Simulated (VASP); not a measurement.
# G0W0 gap of CdS (Greenockite) against strain, part 4 of 5

Wanted: the deformation potential of the gap of CdS (Greenockite), from G0W0. The cell is of the wurtzite type, one of the forms listed for this formula. The start is a cell from a database of measured crystal structures.

VASP 6.6.1, plane waves and PAW; the level of theory is named at each step.

So far, quasiparticle gap on the mesh (eV): step 5 (G0W0) 1.98; step 8 (scale 0.98) 2.11. Also gap on the k-mesh (eV): step 4 (empty bands) 1.17; step 6 (ground state of a strained cell, scale 0.98) 1.23.

The database entry behind the starting cell differs from later determinations by our own check (about 0.35 % long), so it need not match the best structure at ambient conditions.

## (9) Ground state of a strained cell, scale 0.99

This step: PBE; plane waves and PAW (Cd_GW, S_GW) (VASP 6.6.1).

The two in-plane lattice vectors are scaled by 0.99, at the same cutoff, mesh and band count, and the chain is run again.

File INCAR:

```
SYSTEM = CdS
PREC = Accurate
ENCUT = 300
EDIFF = 1E-08
NELM = 100
ISMEAR = 0
SIGMA = 0.01
LREAL = .FALSE.
ALGO = Normal
GGA = PE
NBANDS = 24
LORBIT = 11
LWAVE = .TRUE.
LCHARG = .FALSE.
KPAR = 4
```

File POSCAR:

```
CdS
1.0
    4.1085000000      0.0000000000      0.0000000000
   -2.0542500000      3.5580653714      0.0000000000
    0.0000000000      0.0000000000      6.7370000000
Cd S
2 2
Direct
    0.6666666667      0.3333333333      0.4990026893
    0.3333333333      0.6666666667      0.9990026893
    0.6666666667      0.3333333333      0.8759973107
    0.3333333333      0.6666666667      0.3759973107
```

File KPOINTS:

```
Automatic mesh
0
Gamma
3 3 4
0 0 0
```

Potentials, in the order of the species: Cd_GW and S_GW (PBE family, release 64).

Run with:

```
mpirun -np 8 vasp_std
```

The program printed:

```text
[... set-up lines as in an earlier step ...]
 entering main loop
       N       E                     dE             d eps       ncg     rms          rms(c)
DAV:   1     0.178418644644E+03    0.17842E+03   -0.13208E+04   456   0.924E+02
DAV:   2    -0.266757989332E+01   -0.18109E+03   -0.17706E+03   640   0.320E+02
DAV:   3    -0.128743936898E+02   -0.10207E+02   -0.10155E+02   656   0.714E+01
DAV:   4    -0.132917782049E+02   -0.41738E+00   -0.41722E+00   736   0.151E+01
[...]
DAV:  15    -0.121469977267E+02   -0.25757E-07   -0.16595E-07   632   0.306E-03    0.260E-04
DAV:  16    -0.121469977048E+02    0.21843E-07   -0.15324E-08   432   0.107E-03    0.976E-05
DAV:  17    -0.121469977075E+02   -0.26853E-08   -0.32747E-09   408   0.742E-04
   1 F= -.12146998E+02 E0= -.12146998E+02  d E =-.195109E-26
 writing wavefunctions
```

The job ended after 4.6 s (8 MPI ranks of AMD EPYC 7R43, shared host; peak memory 0.96 GiB; 32 s of CPU time).

OUTCAR, selected parts (step 9):

```text
  Total        2.5437629      2.5437629      1.3678288      0.0000000      0.0000000     -0.0000000
  in kB       41.3831402     41.3831402     22.2524877      0.0000000      0.0000000     -0.0000000
  external PRESSURE =      35.0062560 kB  Pullay stress =       0.0000000 kB

 POSITION                                       TOTAL-FORCE (eV/Angst)
 -----------------------------------------------------------------------------------
      2.05425      1.18602      3.36178         0.000000     -0.000000      0.129561
     -0.00000      2.37204      6.73028         0.000000     -0.000000      0.129561
      2.05425      1.18602      5.90159         0.000000      0.000000     -0.129561
     -0.00000      2.37204      2.53309        -0.000000     -0.000000     -0.129561
 -----------------------------------------------------------------------------------
    total drift:                               -0.000000     -0.000000      0.000095

  FREE ENERGIE OF THE ION-ELECTRON SYSTEM (eV)
  ---------------------------------------------------
  free  energy   TOTEN  =       -12.1469977075 eV

  energy  without entropy=      -12.1469977075  energy(sigma->0) =      -12.14699771

[... 1 part as in an earlier step ...]

[... 2 further parts left out ...]
[key lines of the parts left out:]
E-fermi :   2.8519
```

The run ends at a pressure of 3.50 GPa, with forces up to 0.13 eV/Å.

## (10) Empty bands, scale 0.99

The empty bands are made again, for the run that follows.

File INCAR:

```
SYSTEM = CdS
PREC = Accurate
ENCUT = 300
ISMEAR = 0
SIGMA = 0.01
LREAL = .FALSE.
GGA = PE
NBANDS = 424
ALGO = Exact
NELM = 1
LWAVE = .TRUE.
LCHARG = .FALSE.
LOPTICS = .TRUE.
NEDOS = 1000
CSHIFT = 0.1
```

POSCAR is that of step 9.

KPOINTS is that of step 9.

Run with:

```
mpirun -np 8 vasp_std
```

The program printed:

```text
[... set-up lines as in an earlier step ...]
 entering main loop
       N       E                     dE             d eps       ncg     rms          rms(c)
DIA:   1    -0.121469977051E+02   -0.12147E+02    0.00000E+00     0   0.000E+00
   1 F= -.12146998E+02 E0= -.12146998E+02  d E =-.114981E-57
 writing wavefunctions
 optical routines
 imaginary and real dielectric function
 recalculating local potential from charge density
 direction            1
 direction            2
 direction            3
```

It took 11 s on 8 MPI ranks; peak memory 1.2 GiB; 80 s of CPU time.

From OUTCAR (step 10):

```text
  Total        2.5437828      2.5437828      1.3679033      0.0000000      0.0000000      0.0000000
  in kB       41.3834641     41.3834641     22.2536988      0.0000000      0.0000000      0.0000000
  external PRESSURE =      35.0068757 kB  Pullay stress =       0.0000000 kB

 POSITION                                       TOTAL-FORCE (eV/Angst)
 -----------------------------------------------------------------------------------
      2.05425      1.18602      3.36178         0.000000     -0.000000      0.129542
     -0.00000      2.37204      6.73028        -0.000000      0.000000      0.129542
      2.05425      1.18602      5.90159        -0.000000     -0.000000     -0.129542
     -0.00000      2.37204      2.53309         0.000000      0.000000     -0.129542
 -----------------------------------------------------------------------------------
    total drift:                               -0.000000     -0.000000      0.000040

  FREE ENERGIE OF THE ION-ELECTRON SYSTEM (eV)
  ---------------------------------------------------
  free  energy   TOTEN  =       -12.1469977051 eV

  energy  without entropy=      -12.1469977051  energy(sigma->0) =      -12.14699771

[... 2 parts as in an earlier step ...]

[... 1 further part left out ...]
[key lines of the parts left out:]
E-fermi :   2.8907
```

## (11) G0W0, scale 0.99

This step: G0W0 on PBE; plane waves and PAW (Cd_GW, S_GW) (VASP 6.6.1).

File INCAR:

```
SYSTEM = CdS
PREC = Accurate
ENCUT = 300
ISMEAR = 0
SIGMA = 0.01
LREAL = .FALSE.
GGA = PE
NBANDS = 424
ALGO = EVGW0
NELMGW = 1
ENCUTGW = 150
NOMEGA = 48
PRECFOCK = Fast
NBANDSGW = 32
LWAVE = .FALSE.
LCHARG = .FALSE.
```

POSCAR is that of step 10.

KPOINTS is that of step 10.

Run with:

```
mpirun -np 8 vasp_std
```

The program printed:

```text
[banner, memory and clock lines left out]
running    8 mpi-ranks, on    1 nodes
[...]
[... a notice as in an earlier step ...]

 [... a notice as in an earlier step ...]

 LDA part: xc-table for (Slater+PW92), standard interpolation
 found WAVECAR, reading the header
 POSCAR, INCAR and KPOINTS ok, starting setup
[...]
reading WAVECAR
 the WAVECAR file was read successfully
 initial charge from wavefunction
 available memory per node:     86.03 GB, setting MAXMEM to     88091

 The Fermi energy was updated, please check that it is located mid-gap
 values below the HOMO (VB) or above the LUMO (CB) will cause erroneous energies
 E-fermi :   3.3797

 calculate exact exchange contribution
 the WAVEDER file was read successfully
energies w=
    0.000    0.000    0.505    0.000    1.008    0.000    1.507    0.000
    2.000    0.000    2.486    0.000    2.963    0.000    3.433    0.000
    3.893    0.000    4.345    0.000    4.789    0.000    5.226    0.000
[...]
total number of BLAS operations       5253.88 Gflops
NQ=   5    0.3333   -0.0000    0.2500,
|.........|.........|.........|.........|.........|.........|.........|.........
 performed       5424000 updates of chi_q(r,r)
 total number of BLAS operations       7314.84 Gflops
NQ=   6    0.3333    0.3333    0.2500,
|.........|.........|.........|.........|.........|.........|.........|.........
 performed       6492000 updates of chi_q(r,r)
 total number of BLAS operations       8780.48 Gflops
NQ=   7    0.0000    0.0000    0.5000,
|.........|.........|.........|.........|.........|.........|.........|.........
 performed       7262000 updates of chi_q(r,r)
 total number of BLAS operations       9698.77 Gflops
NQ=   8    0.3333   -0.0000    0.5000,
|.........|.........|.........|.........|.........|.........|.........|.........
 performed       8602000 updates of chi_q(r,r)
 total number of BLAS operations      11572.17 Gflops
NQ=   9    0.3333    0.3333    0.5000,
|.........|.........|.........|.........|.........|.........|.........|.........
 performed       9562000 updates of chi_q(r,r)
 total number of BLAS operations      12851.08 Gflops
 resolving degeneracies of screened two electron integrals

 calculate QP shifts <psi_nk| G(iteration)W_0 |psi_nk>: iteration 1
 entering main loop
```

Run time: 3.8 min. Hardware: 8 MPI ranks; peak memory 2.6 GiB.

Parts of OUTCAR (step 11):

```text
 QP shifts <psi_nk| G(iteration)W_0 |psi_nk>: iteration 1
 for sc-GW calculations column KS-energies equals QP-energies in previous step
 and V_xc(KS)=  KS-energies - (<T + V_ion + V_H > + <T+V_H+V_ion>^1  + <V_x>^1)
 k-point   1 :       0.0000    0.0000    0.0000
  band No.  KS-energies  QP-energies   sigma(KS)   V_xc(KS)     V^pw_x(r,r')   Z            occupation Imag(sigma)
    ...
     15       2.0258       1.1621     -14.4242     -13.2564     -16.5783       0.7395       2.0000       0.0673
     16       2.7017       1.9719     -14.6991     -13.7287     -16.2456       0.7520       2.0000       0.0521
     17       2.7788       1.9627     -14.9495     -13.8605     -16.9211       0.7494       2.0000       0.0674
     18       2.7788       1.9627     -14.9495     -13.8605     -16.9211       0.7494       2.0000       0.0674
     19       3.9807       4.0247      -9.8475      -9.9033      -6.1078       0.7893       0.0000      -0.0631
     20       5.5797       5.7908      -9.7897     -10.0602      -5.5352       0.7808       0.0000      -0.0683
     21       9.2441       9.5609      -9.3301      -9.7402      -4.8691       0.7727       0.0000      -0.0852
     22       9.2441       9.5609      -9.3301      -9.7402      -4.8691       0.7727       0.0000      -0.0852
    ...

[... 2 parts as in an earlier step ...]

[... 1 further part left out ...]
[key lines of the parts left out:]
E-fermi :   3.3797
```

The gap is now 2.053 eV, +76 meV against the unstrained cell. Spin-orbit coupling is left out.

## (12) Ground state of a strained cell, scale 1.01

This step: PBE; plane waves and PAW (Cd_GW, S_GW) (VASP 6.6.1).

The two in-plane lattice vectors are scaled by 1.01, at the same cutoff, mesh and band count, and the chain is run again.

File INCAR:

```
SYSTEM = CdS
PREC = Accurate
ENCUT = 300
EDIFF = 1E-08
NELM = 100
ISMEAR = 0
SIGMA = 0.01
LREAL = .FALSE.
ALGO = Normal
GGA = PE
NBANDS = 24
LORBIT = 11
LWAVE = .TRUE.
LCHARG = .FALSE.
KPAR = 4
```

POSCAR, as its differences from that of step 11:

```diff
@@ -2,4 +2,4 @@
 1.0
-    4.1085000000      0.0000000000      0.0000000000
-   -2.0542500000      3.5580653714      0.0000000000
+    4.1915000000      0.0000000000      0.0000000000
+   -2.0957500000      3.6299454800      0.0000000000
     0.0000000000      0.0000000000      6.7370000000
```

KPOINTS is that of step 11.

Run with:

```
mpirun -np 8 vasp_std
```

The program printed:

```text
[... set-up lines as in an earlier step ...]
 entering main loop
       N       E                     dE             d eps       ncg     rms          rms(c)
DAV:   1     0.185428744464E+03    0.18543E+03   -0.13296E+04   472   0.926E+02
DAV:   2    -0.140168416319E+01   -0.18683E+03   -0.18233E+03   624   0.326E+02
DAV:   3    -0.129915301965E+02   -0.11590E+02   -0.11527E+02   704   0.789E+01
DAV:   4    -0.133628539545E+02   -0.37132E+00   -0.37119E+00   720   0.137E+01
[...]
DAV:  13    -0.122156928832E+02   -0.26538E-05   -0.11990E-05   576   0.306E-02    0.244E-03
DAV:  14    -0.122156926079E+02    0.27533E-06   -0.17009E-06   752   0.853E-03    0.659E-04
DAV:  15    -0.122156926161E+02   -0.82068E-08   -0.68372E-08   648   0.203E-03
   1 F= -.12215693E+02 E0= -.12215693E+02  d E =-.238579E-37
 writing wavefunctions
```

Elapsed: 4 s, on 8 MPI ranks; peak memory 0.99 GiB; 26 s of CPU time.

From OUTCAR (step 12):

```text
  Total        0.5538242      0.5538242      0.7100484      0.0000000      0.0000000      0.0000000
  in kB        8.6565815      8.6565815     11.0984517      0.0000000      0.0000000      0.0000000
  external PRESSURE =       9.4705383 kB  Pullay stress =       0.0000000 kB

 POSITION                                       TOTAL-FORCE (eV/Angst)
 -----------------------------------------------------------------------------------
      2.09575      1.20998      3.36178         0.000000     -0.000000     -0.026011
     -0.00000      2.41996      6.73028        -0.000000      0.000000     -0.026011
      2.09575      1.20998      5.90159         0.000000     -0.000000      0.026011
     -0.00000      2.41996      2.53309        -0.000000      0.000000      0.026011
 -----------------------------------------------------------------------------------
    total drift:                               -0.000000     -0.000000      0.000955

  FREE ENERGIE OF THE ION-ELECTRON SYSTEM (eV)
  ---------------------------------------------------
  free  energy   TOTEN  =       -12.2156926161 eV

  energy  without entropy=      -12.2156926161  energy(sigma->0) =      -12.21569262

[... 1 part as in an earlier step ...]

[... 2 further parts left out ...]
[key lines of the parts left out:]
E-fermi :   2.4557
```

The run ends at a pressure of 0.95 GPa, with forces up to 0.026 eV/Å.

## (13) Empty bands, scale 1.01

The empty bands are made again, for the run that follows.

File INCAR:

```
SYSTEM = CdS
PREC = Accurate
ENCUT = 300
ISMEAR = 0
SIGMA = 0.01
LREAL = .FALSE.
GGA = PE
NBANDS = 424
ALGO = Exact
NELM = 1
LWAVE = .TRUE.
LCHARG = .FALSE.
LOPTICS = .TRUE.
NEDOS = 1000
CSHIFT = 0.1
```

POSCAR is that of step 12.

KPOINTS is that of step 12.

Run with:

```
mpirun -np 8 vasp_std
```

The program printed:

```text
[... set-up lines as in an earlier step ...]
 entering main loop
       N       E                     dE             d eps       ncg     rms          rms(c)
DIA:   1    -0.122156925447E+02   -0.12216E+02    0.00000E+00     0   0.000E+00
   1 F= -.12215693E+02 E0= -.12215693E+02  d E =-.164812E-27
 writing wavefunctions
 optical routines
 imaginary and real dielectric function
 recalculating local potential from charge density
 direction            1
 direction            2
 direction            3
```

Elapsed: 11 s, on 8 MPI ranks; peak memory 1.2 GiB; 84 s of CPU time.

OUTCAR, selected parts (step 13):

```text
  Total        0.5589002      0.5589002      0.7151832      0.0000000      0.0000000      0.0000000
  in kB        8.7359217      8.7359217     11.1787123      0.0000000      0.0000000      0.0000000
  external PRESSURE =       9.5501852 kB  Pullay stress =       0.0000000 kB

 POSITION                                       TOTAL-FORCE (eV/Angst)
 -----------------------------------------------------------------------------------
      2.09575      1.20998      3.36178        -0.000000      0.000000     -0.026005
     -0.00000      2.41996      6.73028         0.000000     -0.000000     -0.026005
      2.09575      1.20998      5.90159        -0.000000      0.000000      0.026005
     -0.00000      2.41996      2.53309         0.000000      0.000000      0.026005
 -----------------------------------------------------------------------------------
    total drift:                               -0.000000     -0.000000      0.000989

  FREE ENERGIE OF THE ION-ELECTRON SYSTEM (eV)
  ---------------------------------------------------
  free  energy   TOTEN  =       -12.2156925447 eV

  energy  without entropy=      -12.2156925447  energy(sigma->0) =      -12.21569254

[... 2 parts as in an earlier step ...]

[... 1 further part left out ...]
[key lines of the parts left out:]
E-fermi :   2.4419
```

## (14) G0W0, scale 1.01

This step: G0W0 on PBE; plane waves and PAW (Cd_GW, S_GW) (VASP 6.6.1).

File INCAR:

```
SYSTEM = CdS
PREC = Accurate
ENCUT = 300
ISMEAR = 0
SIGMA = 0.01
LREAL = .FALSE.
GGA = PE
NBANDS = 424
ALGO = EVGW0
NELMGW = 1
ENCUTGW = 150
NOMEGA = 48
PRECFOCK = Fast
NBANDSGW = 32
LWAVE = .FALSE.
LCHARG = .FALSE.
```

POSCAR is that of step 13.

KPOINTS is that of step 13.

Run with:

```
mpirun -np 8 vasp_std
```

The program printed:

```text
[banner, memory and clock lines left out]
running    8 mpi-ranks, on    1 nodes
[...]
[... a notice as in an earlier step ...]

 [... a notice as in an earlier step ...]

 LDA part: xc-table for (Slater+PW92), standard interpolation
 found WAVECAR, reading the header
 POSCAR, INCAR and KPOINTS ok, starting setup
[...]
reading WAVECAR
 the WAVECAR file was read successfully
 initial charge from wavefunction
 available memory per node:     89.54 GB, setting MAXMEM to     91693

 The Fermi energy was updated, please check that it is located mid-gap
 values below the HOMO (VB) or above the LUMO (CB) will cause erroneous energies
 E-fermi :   2.9344

 calculate exact exchange contribution
 the WAVEDER file was read successfully
energies w=
    0.000    0.000    0.497    0.000    0.992    0.000    1.483    0.000
    1.968    0.000    2.446    0.000    2.916    0.000    3.378    0.000
    3.831    0.000    4.276    0.000    4.713    0.000    5.143    0.000
[...]
total number of BLAS operations       5674.40 Gflops
NQ=   5    0.3333    0.0000    0.2500,
|.........|.........|.........|.........|.........|.........|.........|.........
 performed       5424000 updates of chi_q(r,r)
 total number of BLAS operations       7866.83 Gflops
NQ=   6    0.3333    0.3333    0.2500,
|.........|.........|.........|.........|.........|.........|.........|.........
 performed       6492000 updates of chi_q(r,r)
 total number of BLAS operations       9418.66 Gflops
NQ=   7    0.0000    0.0000    0.5000,
|.........|.........|.........|.........|.........|.........|.........|.........
 performed       7262000 updates of chi_q(r,r)
 total number of BLAS operations      10644.62 Gflops
NQ=   8    0.3333    0.0000    0.5000,
|.........|.........|.........|.........|.........|.........|.........|.........
 performed       8602000 updates of chi_q(r,r)
 total number of BLAS operations      12627.13 Gflops
NQ=   9    0.3333    0.3333    0.5000,
|.........|.........|.........|.........|.........|.........|.........|.........
 performed       9562000 updates of chi_q(r,r)
 total number of BLAS operations      14141.69 Gflops
 resolving degeneracies of screened two electron integrals

 calculate QP shifts <psi_nk| G(iteration)W_0 |psi_nk>: iteration 1
 entering main loop
```

Wall time 4 min (8 MPI ranks); peak memory 2.8 GiB; 32 min of CPU time.

Parts of OUTCAR (step 14):

```text
 QP shifts <psi_nk| G(iteration)W_0 |psi_nk>: iteration 1
 for sc-GW calculations column KS-energies equals QP-energies in previous step
 and V_xc(KS)=  KS-energies - (<T + V_ion + V_H > + <T+V_H+V_ion>^1  + <V_x>^1)
 k-point   1 :       0.0000    0.0000    0.0000
  band No.  KS-energies  QP-energies   sigma(KS)   V_xc(KS)     V^pw_x(r,r')   Z            occupation Imag(sigma)
    ...
     15       1.6235       0.7866     -14.2519     -13.1090     -16.4089       0.7323       2.0000       0.0669
     16       2.3470       1.6355     -14.5954     -13.6420     -16.1592       0.7463       2.0000       0.0509
     17       2.3671       1.5765     -14.7850     -13.7192     -16.7568       0.7418       2.0000       0.0668
     18       2.3671       1.5765     -14.7850     -13.7192     -16.7568       0.7418       2.0000       0.0668
     19       3.5017       3.5374      -9.7808      -9.8263      -6.0932       0.7849       0.0000      -0.0670
     20       5.0396       5.2349      -9.6736      -9.9252      -5.4793       0.7758       0.0000      -0.0720
     21       8.7746       9.0722      -9.1619      -9.5496      -4.7358       0.7677       0.0000      -0.0927
     22       8.7746       9.0722      -9.1619      -9.5496      -4.7358       0.7677       0.0000      -0.0927
    ...

[... 2 parts as in an earlier step ...]

[... 1 further part left out ...]
[key lines of the parts left out:]
E-fermi :   2.9344
```

The gap is now 1.902 eV, -75 meV against the unstrained cell. The band edges change places after GW: the least gap now runs from band 16 at Γ to band 19 at Γ, while the states that bound the starting gap (band 17 at Γ, band 19 at Γ) lie 1.961 eV apart. Spin-orbit coupling is left out.

(Part 4 of 5 ends here.)

[Lines on the potential files, build, host, timing and source positions are cut from VASP's logs without a mark.]

[Logs are printed without paths, hosts, clocks, repeated set-up lines and the standing remarks that a program may print on its own settings, such as how far it seeks lower states.]

[Hosts, paths, dates, database ids (printed as entryN), source tags and the programs' standing remarks are cut or masked in the printed files.]

[Pressures printed for these runs are not shown converged in the cutoff: they can be off by several GPa and have the wrong sign.]

[In band tables of VASP the shares of atoms and orbitals are scaled to a sum of 1 inside the atoms' spheres.]
